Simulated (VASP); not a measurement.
TaRu: single point with PBEsol

The system is TaRu.

```xyz
2
Lattice="2.9958 0.0000 0.0000 0.0000 2.9958 0.0000 0.0000 0.0000 3.1870" Properties=species:S:1:pos:R:3 pbc="T T T"
Ta    1.4979    1.4979    1.5935
Ru    0.0000    0.0000    0.0000
```

This cell differs from its parent crystal: strain -0.0600 x Voigt [1, 1, 0, 0, 0, 0].

| Quantity | Value |
| --- | --- |
| Program | VASP 6.6.1 |
| Task | single point |
| Functional | PBEsol |
| Potentials or basis | VASP PAW PBE potentials, release 64 (Ta_pv, Ru_pv) |
| Cutoff | 520 eV |
| k mesh | 16 × 16 × 16 |
| Occupations | gaussian, width 0.15 eV |
| Spin | no spin polarisation |

```json
{
 "Pressure": "25.9 GPa",
 "Band gap on the k mesh": "zero (an odd number of electrons rules out a gap without spin polarisation)"
}
```

Stress tensor (GPa, compression positive):
```
23.57  0.00  0.00
 0.00 23.57  0.00
 0.00  0.00 30.55
```

Levels at points of the mesh, in eV from the Fermi level:
```
           k point  band 9  band 10  band 11  band 12  band 13  band 14  band 15  band 16
(0.00, 0.00, 0.00)   -6.73    -2.82    -2.82    -2.21     0.66     1.64     4.76     4.86
(0.50, 0.00, 0.00)   -4.40    -2.89    -2.73    -2.52    -1.56    -0.61     0.15     1.58
(0.50, 0.50, 0.00)   -5.12    -5.12    -0.04     0.82     1.28     1.28     2.69     5.20
(0.00, 0.00, 0.50)   -4.65    -3.04    -2.37    -2.37    -1.30     0.39     0.39     0.48
(0.50, 0.00, 0.50)   -4.38    -4.36    -0.70     0.30     0.72     0.82     1.44     4.66
(0.50, 0.50, 0.50)   -3.95    -3.59    -3.13    -3.13    -0.39     0.02     4.51     5.42
```

Wall time 110 s on 1 thread of Intel(R) Xeon(R) Platinum 8488C (Sapphire Rapids), on a shared host, peak memory 0.33 GiB.

Caveat: the cell differs from its parent crystal (strain -0.0600 x Voigt [1, 1, 0, 0, 0, 0]); the pressure is far from zero, so the cell isn’t at rest at this level; the potentials were made for another functional, which shifts forces and pressure; spin-orbit coupling is left out, which moves the levels of the heavy elements.
